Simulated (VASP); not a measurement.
# LaIn3 (Pm-3m) in VASP: further runs

LaIn3 is run at these levels: PBEsol; tasks: single point, relaxation of cell and atoms.

Program: VASP 6.6.1. These are calculated values, not measurements. Logs are shortened: lines on timing, memory, paths and dates and some standing lists are left out, and cuts for length are marked.

**1. The cell of the first run**

It takes space group Pm-3m (No. 221, cubic). Conventional cell: a = 4.707 Å, b = 4.707 Å, c = 4.707 Å, α = 90.00°, β = 90.00°, γ = 90.00°. La (site symmetry m-3m) has 12 In at 3.33 Å within 4.4 Å. Within 4.4 Å of In (site symmetry 4/mmm) lie 4 La at 3.33 Å and 8 In at 3.33 Å.

**2. Single point, PBEsol**

INCAR reads:

```
PREC = Accurate
ENCUT = 520
EDIFF = 1E-7
ISMEAR = -1
SIGMA = 0.05
LREAL = False
LASPH = True
NELM = 100
ALGO = Normal
ISIF = 2
LWAVE = False
LCHARG = False
GGA = PS
NBANDS = 33
```

KPOINTS reads:

```
Automatic mesh
0
Gamma
  6 6 6
```

POSCAR reads:

```
LaIn3
1.0
    4.7072916916      0.0000000000      0.0000000000
    0.0000000000      4.7072916916      0.0000000000
    0.0000000000      0.0000000000      4.7072916916
La In
1 3
Direct
    0.0000000000      0.0000000000      0.0000000000
    0.5000000000      0.0000000000      0.5000000000
    0.0000000000      0.5000000000      0.5000000000
    0.5000000000      0.5000000000      0.0000000000
```

Potentials or basis: VASP PAW PBE potentials, release 64 (La, In_d).

Started as:

```
$ cat potpaw_PBE.64/La/POTCAR potpaw_PBE.64/In_d/POTCAR > POTCAR
$ mpirun -np 1 vasp_std > vasp.out
```

OUTCAR:

```text
PREC = Accurate
   ENCUT = 520
   EDIFF = 1E-7
   ISMEAR = -1
   LREAL = False
   LASPH = True
   NELM = 100
   ISIF = 2
   GGA = PS

 ion  position               nearest neighbor table
   1  0.000  0.000  0.000-   2 3.33   3 3.33   4 3.33   2 3.33   3 3.33   3 3.33   4 3.33   3 3.33
                             2 3.33   4 3.33   2 3.33   4 3.33
   2  0.500  0.000  0.500-   1 3.33   3 3.33   4 3.33   1 3.33   4 3.33   3 3.33   4 3.33   4 3.33
                             1 3.33   3 3.33   1 3.33   3 3.33
   3  0.000  0.500  0.500-   1 3.33   2 3.33   4 3.33   1 3.33   4 3.33   1 3.33   2 3.33   1 3.33
                             2 3.33   4 3.33   4 3.33   2 3.33
   4  0.500  0.500  0.000-   1 3.33   2 3.33   3 3.33   2 3.33   3 3.33   1 3.33   2 3.33   2 3.33
                             1 3.33   3 3.33   3 3.33   1 3.33

  LATTYP: Found a simple cubic cell.
 ALAT       =     4.7072916916

  Lattice vectors:

 A1 = (   4.7072916916,   0.0000000000,   0.0000000000)
 A2 = (   0.0000000000,   4.7072916916,   0.0000000000)
 A3 = (   0.0000000000,   0.0000000000,   4.7072916916)

Analysis of symmetry for initial positions (statically):
=====================================================================
 Subroutine PRICEL returns:
 Original cell was already a primitive cell.

 Routine SETGRP: Setting up the symmetry group for a
 simple cubic supercell.

 Subroutine GETGRP returns: Found 48 space group operations
 (whereof 48 operations were pure point group operations)
 out of a pool of 48 trial point group operations.

The static configuration has the point symmetry O_h .

Analysis of symmetry for dynamics (positions and initial velocities):
=====================================================================
 Subroutine PRICEL returns:
 Original cell was already a primitive cell.

 Routine SETGRP: Setting up the symmetry group for a
 simple cubic supercell.

 Subroutine GETGRP returns: Found 48 space group operations
 (whereof 48 operations were pure point group operations)
 out of a pool of 48 trial point group operations.

The dynamic configuration has the point symmetry O_h .

 Subroutine INISYM returns: Found 48 space group operations
 (whereof 48 operations are pure point group operations),
 and found     1 'primitive' translations

----------------------------------------------------------------------------------------

                                     Primitive cell

  volume of cell :     104.3070

  direct lattice vectors                    reciprocal lattice vectors
     4.707291692  0.000000000  0.000000000     0.212436379  0.000000000  0.000000000
     0.000000000  4.707291692  0.000000000     0.000000000  0.212436379  0.000000000
     0.000000000  0.000000000  4.707291692     0.000000000  0.000000000  0.212436379

  length of vectors
     4.707291692  4.707291692  4.707291692     0.212436379  0.212436379  0.212436379

  position of ions in fractional coordinates (direct lattice)
     0.000000000  0.000000000  0.000000000
     0.500000000  0.000000000  0.500000000
     0.000000000  0.500000000  0.500000000
     0.500000000  0.500000000  0.000000000

  ion indices of the primitive-cell ions
   primitive index   ion index
                 1           1
                 2           2
                 3           3
                 4           4

----------------------------------------------------------------------------------------

 KPOINTS: Automatic mesh

Automatic generation of k-mesh.
 Grid dimensions read from file:
 generate k-points for:    6    6    6

 Generating k-lattice:

  Cartesian coordinates                     Fractional coordinates (reciprocal lattice)
     0.035406063  0.000000000  0.000000000     0.166666667  0.000000000  0.000000000
     0.000000000  0.035406063  0.000000000     0.000000000  0.166666667  0.000000000
     0.000000000  0.000000000  0.035406063     0.000000000  0.000000000  0.166666667

  Length of vectors
     0.035406063  0.035406063  0.035406063

  Shift w.r.t. Gamma in fractional coordinates (k-lattice)
     0.000000000  0.000000000  0.000000000

 Subroutine IBZKPT returns following result:
 ===========================================

 Found     20 irreducible k-points:

 Following reciprocal coordinates:
            Coordinates               Weight
  0.000000  0.000000  0.000000      1.000000
  0.166667  0.000000  0.000000      6.000000
  0.333333  0.000000  0.000000      6.000000
  0.500000  0.000000  0.000000      3.000000
  0.166667  0.166667  0.000000     12.000000
  0.333333  0.166667  0.000000     24.000000
[... 12 lines left out ...]
  0.500000  0.500000  0.333333      6.000000
  0.500000  0.500000  0.500000      1.000000
   k-points           NKPTS =     20   k-points in BZ     NKDIM =     20   number of bands    NBANDS=     33
   number of dos      NEDOS =    301   number of ions     NIONS =      4
   total plane-waves  NPLWV =  46656
   dimension x,y,z NGX =    36 NGY =   36 NGZ =   36
   dimension x,y,z NGXF=    72 NGYF=   72 NGZF=   72
   ions per type =               1   3
   NGX,Y,Z   is equivalent  to a cutoff of  12.71, 12.71, 12.71 a.u.
   NGXF,Y,Z  is equivalent  to a cutoff of  25.43, 25.43, 25.43 a.u.
 SYSTEM =  unknown system
   PREC   = accura    normal or accurate (medium, high low for compatibility)
   ISTART =      0    job   : 0-new  1-cont  2-samecut
   ICHARG =      2    charge: 1-file 2-atom 10-const
   ISPIN  =      1    spin polarized calculation?
   LNONCOLLINEAR =      F non collinear calculations
   LSORBIT =      F    spin-orbit coupling
   LASPH  =      T    aspherical Exc in radial PAW
   ENCUT  =  520.0 eV  38.22 Ry    6.18 a.u.   8.75  8.75  8.75*2*pi/ulx,y,z
   NELM   =    100;   NELMIN=  2; NELMDL= -5     # of ELM steps
   EDIFF  = 0.1E-06   stopping-criterion for ELM
   LREAL  =      F    real-space projection
   EDIFFG = 0.1E-05   stopping-criterion for IOM
   NSW    =      0    number of steps for IOM
   IBRION =     -1    ionic relax: 0-MD 1-quasi-New 2-CG
   NFREE  =      0    steps in history (QN), initial steepest desc. (CG)
   ISIF   =      2    stress and relaxation
   ISYM   =      2    0-nonsym 1-usesym 2-fastsym
   POTIM  = 0.5000    time-step for ionic-motion
   TEBEG  =    0.0;   TEEND  =   0.0 temperature during run
   PSTRESS=    0.0 pullay stress
   NELECT =      50.0000    total number of electrons
   NUPDOWN=      -1.0000    fix difference up-down
   EMIN   =  10.00;   EMAX   =-10.00  energy-range for DOS
   EFERMI =   0.00;   METHOD = LEGACY
   ISMEAR =    -1;   SIGMA  =   0.05  broadening in eV -4-tet -1-fermi 0-gaus
   EFERMI_NEDOS =   21; number of points for ismear=-14 and -15
   IALGO  =     38    algorithm
   IMIX   =      4    mixing-type and parameters
     AMIX     =   0.40;   BMIX     =  1.00
     AMIX_MAG =   1.60;   BMIX_MAG =  1.00
  volume/ion in A,a.u.               =      26.08       175.97
  Fermi-wavevector in a.u.,A,eV,Ry     =   1.281230  2.421173 22.334643  1.641550
  Thomas-Fermi vector in A             =   2.413612
   LORBIT       =      0    0 simple, 1 ext, 2 COOP (PROOUT), +10 PAW based schemes
   GGA     = PS    functional components
   LHFCALC =     F    Hartree Fock is set to
   AEXX    =    0.0000 exact exchange contribution
   IVDW    =     0    specifies the selected vdW correction
   LEPSILON=     F    determine dielectric tensor
   LRPA    =     F    only Hartree local field effects (RPA)
 non-spin polarized calculation
  energy-cutoff  :      520.00
  volume of cell :      104.31
 maximum number of plane-waves:      2832
 NGX is ok and might be reduce to    36
   NGX = 17   NGY = 17   NGZ = 17

 number of electron      50.0000018 magnetization

 Free energy of the ion-electron system (eV)
  ---------------------------------------------------
  ext. energy  EPLUGINS =         0.00000000
  ---------------------------------------------------
  free energy    TOTEN  =       -16.43097602 eV

  energy without entropy =      -16.41529519  energy(sigma->0) =      -16.42313560

 E-fermi :   8.2725     XC(G=0): -10.6501

 val. band max:        8.2326239910   @ k =   0.5000   0.3333   0.0000
 cond. band min:       8.2876439510   @ k =   0.5000   0.1667   0.0000
 fundamental gap:      0.0550199600
 Fermi energy:         8.2725375848

 k-point     1 :       0.0000    0.0000    0.0000
  band No.  band energies     occupation
      1     -24.0464      2.00000
      2      -7.8293      2.00000
      3      -7.8293      2.00000
      4      -7.8293      2.00000
      5      -6.1445      2.00000
      6      -6.1445      2.00000
[... 25 lines left out ...]
     32      10.6938      0.00000
     33      10.9686      0.00000

 k-point     2 :       0.1667    0.0000    0.0000
  band No.  band energies     occupation
      1     -24.0449      2.00000
      2      -7.8929      2.00000
      3      -7.8492      2.00000
      4      -7.8492      2.00000
      5      -6.1373      2.00000
      6      -6.1055      2.00000
[... 25 lines left out ...]
     32      10.7556      0.00000
     33      10.9358      0.00000

 k-point     3 :       0.3333    0.0000    0.0000
  band No.  band energies     occupation
      1     -24.0421      2.00000
      2      -8.0123      2.00000
      3      -7.8873      2.00000
      4      -7.8873      2.00000
      5      -6.1213      2.00000
      6      -6.0251      2.00000
[... 25 lines left out ...]
     32      10.7784      0.00000
     33      10.8726      0.00000

 k-point     4 :       0.5000    0.0000    0.0000
  band No.  band energies     occupation
      1     -24.0407      2.00000
      2      -8.0687      2.00000
      3      -7.9054      2.00000
      4      -7.9054      2.00000
      5      -6.1125      2.00000
      6      -5.9622      2.00000
[... 529 lines left out ...]
     32      10.7066      0.00000
     33      10.8348      0.00000

 k-point    19 :       0.5000    0.5000    0.3333
  band No.  band energies     occupation
      1     -24.0336      2.00000
      2      -7.9515      2.00000
      3      -7.9515      2.00000
      4      -7.9405      2.00000
      5      -6.0207      2.00000
      6      -6.0207      2.00000
[... 25 lines left out ...]
     32      10.7151      0.00000
     33      10.8340      0.00000

 k-point    20 :       0.5000    0.5000    0.5000
  band No.  band energies     occupation
      1     -24.0328      2.00000
      2      -7.9323      2.00000
      3      -7.9323      2.00000
      4      -7.9323      2.00000
      5      -6.0339      2.00000
      6      -6.0339      2.00000
[... 25 lines left out ...]
     32      10.6956      0.00000
     33      10.8383      0.00000

------------------------ aborting loop because EDIFF is reached ----------------------------------------

  FORCE on cell =-STRESS in cart. coord.  units (eV):
  Direction    XX          YY          ZZ          XY          YZ          ZX
  --------------------------------------------------------------------------------------
  -------------------------------------------------------------------------------------
  Total       -0.0320429     -0.0320429     -0.0320429     -0.0000000      0.0000000      0.0000000
  in kB       -0.4921851     -0.4921851     -0.4921851     -0.0000000      0.0000000      0.0000000
  external PRESSURE =      -0.4921851 kB  Pullay stress =       0.0000000 kB

 VOLUME and BASIS-vectors are now :
 -----------------------------------------------------------------------------
  energy-cutoff  :      520.00
  volume of cell :      104.31
      direct lattice vectors                 reciprocal lattice vectors
     4.707291692  0.000000000  0.000000000     0.212436379  0.000000000  0.000000000
     0.000000000  4.707291692  0.000000000     0.000000000  0.212436379  0.000000000
     0.000000000  0.000000000  4.707291692     0.000000000  0.000000000  0.212436379

 POSITION                                       TOTAL-FORCE (eV/Angst)
 -----------------------------------------------------------------------------------
      0.00000      0.00000      0.00000         0.000000      0.000000      0.000000
      2.35365      0.00000      2.35365         0.000000      0.000000      0.000000
      0.00000      2.35365      2.35365         0.000000      0.000000      0.000000
      2.35365      2.35365      0.00000         0.000000      0.000000      0.000000
 -----------------------------------------------------------------------------------
    total drift:                                0.000000      0.000000      0.000000

  FREE ENERGIE OF THE ION-ELECTRON SYSTEM (eV)
  ---------------------------------------------------
  free  energy   TOTEN  =       -16.4309760154 eV

  energy  without entropy=      -16.4152951884  energy(sigma->0) =      -16.42313560
```

It took 72 s on 1 thread of Intel Xeon (Emerald Rapids), shared host; peak memory 0.25 GiB.

Results:

| Quantity | Value |
| --- | --- |
| Free energy | -16.4310 eV |
| Pressure | 0.0 GPa |
| Band gap on the k mesh | zero (bands 25 and 26 overlap by 1.62 eV) |

Caveat: the PAW data sets were made with another functional, which shifts forces and pressure a little; spin-orbit coupling is left out, which moves the levels of the heavy elements.

**3. Relaxation of cell and atoms, PBEsol**

This run uses another cell than the first one, of 27.20 Å³/atom.

INCAR reads:

```
SYSTEM = LaIn3
PREC     = Accurate       ! precision mode
ENCUT    = 600            ! plane-wave cutoff, eV
EDIFF    = 1E-7           ! SCF threshold, eV
ISMEAR   = -1             ! smearing method
SIGMA    = 0.05           ! smearing width, eV
LREAL    = .FALSE.        ! projectors in reciprocal space
LASPH    = .TRUE.         ! aspherical terms in the spheres
NELM     = 80             ! most SCF steps
ALGO     = Normal         ! electronic algorithm
ISIF     = 3              ! what is computed and relaxed
LWAVE    = .FALSE.        ! write WAVECAR
LCHARG   = .FALSE.        ! write CHGCAR
GGA      = PS             ! functional
IBRION   = 2              ! ionic algorithm
NSW      = 80             ! ionic steps
EDIFFG   = -0.02          ! ionic threshold
```

KPOINTS reads:

```
regular mesh
0
G
  6 6 6
  0 0 0
```

POSCAR reads:

```
LaIn3
1.0
    4.7740503900      0.0000000000      0.0000000000
    0.0000000000      4.7740503900      0.0000000000
    0.0000000000      0.0000000000      4.7740503900
La In
1 3
Direct
    0.0000000000      0.0000000000      0.0000000000
    0.5000000000      0.0000000000      0.5000000000
    0.0000000000      0.5000000000      0.5000000000
    0.5000000000      0.5000000000      0.0000000000
```

Potentials or basis: VASP PAW PBE potentials, release 64 (La, In_d).

Started as:

```
$ cat potpaw_PBE.64/La/POTCAR potpaw_PBE.64/In_d/POTCAR > POTCAR
$ mpirun -np 1 vasp_std > vasp.out
```

Wall time 4.6 min (1 thread of Intel Xeon (Emerald Rapids), shared host); peak memory 0.3 GiB.

It converged, with:

```yaml
Free_energy: -16.4325 eV
Relaxed_volume: 26.07 Å³/atom
Relaxed_cell: a = 4.707 Å, b = 4.707 Å, c = 4.707 Å, α = 90.00°, β = 90.00°, γ = 90.00°
Space_group_after_relaxing_to_0.1_Å: Pm-3m (No. 221)
Energy_gained_by_relaxing: 8.1 meV/atom
Ionic_steps: 3
Pressure_after_relaxing: 0.0 GPa
Band_gap_on_the_k_mesh: zero (bands 25 and 26 overlap by 1.62 eV)
```

Step by step:
```csv
step,energy change (eV),largest force (eV/Å),pressure (GPa),volume (Å³)
1,0.0000,0.0000,-2.22,108.81
2,-0.0294,0.0000,0.76,102.98
3,-0.0325,0.0000,0.00,104.30
```

Final structure:
```
CELL_PARAMETERS angstrom
4.70715 0.00000 0.00000
0.00000 4.70715 0.00000
0.00000 0.00000 4.70715
ATOMIC_POSITIONS crystal
La 0.00000 0.00000 0.00000
In 0.50000 0.00000 0.50000
In 0.00000 0.50000 0.50000
In 0.50000 0.50000 0.00000
```

Levels at points of the mesh, in eV from the Fermi level:
```csv
k point,band 23,band 24,band 25,band 26,band 27,band 28
"(0.00, 0.00, 0.00)",-0.97,-0.97,-0.97,1.80,1.80,1.80
"(0.50, 0.00, 0.00)",-1.34,-1.34,-0.99,1.40,1.40,1.99
"(0.50, 0.50, 0.00)",-3.00,-0.32,-0.32,1.33,1.46,1.79
"(0.50, 0.50, 0.50)",-3.33,-1.19,-1.19,-1.19,2.35,2.35
```

Caveat: the PAW data sets were made with another functional, which shifts forces and pressure a little; spin-orbit coupling is left out, which moves the levels of the heavy elements.

The gap in the log of VASP goes by the Fermi energy; the results here count the filled bands.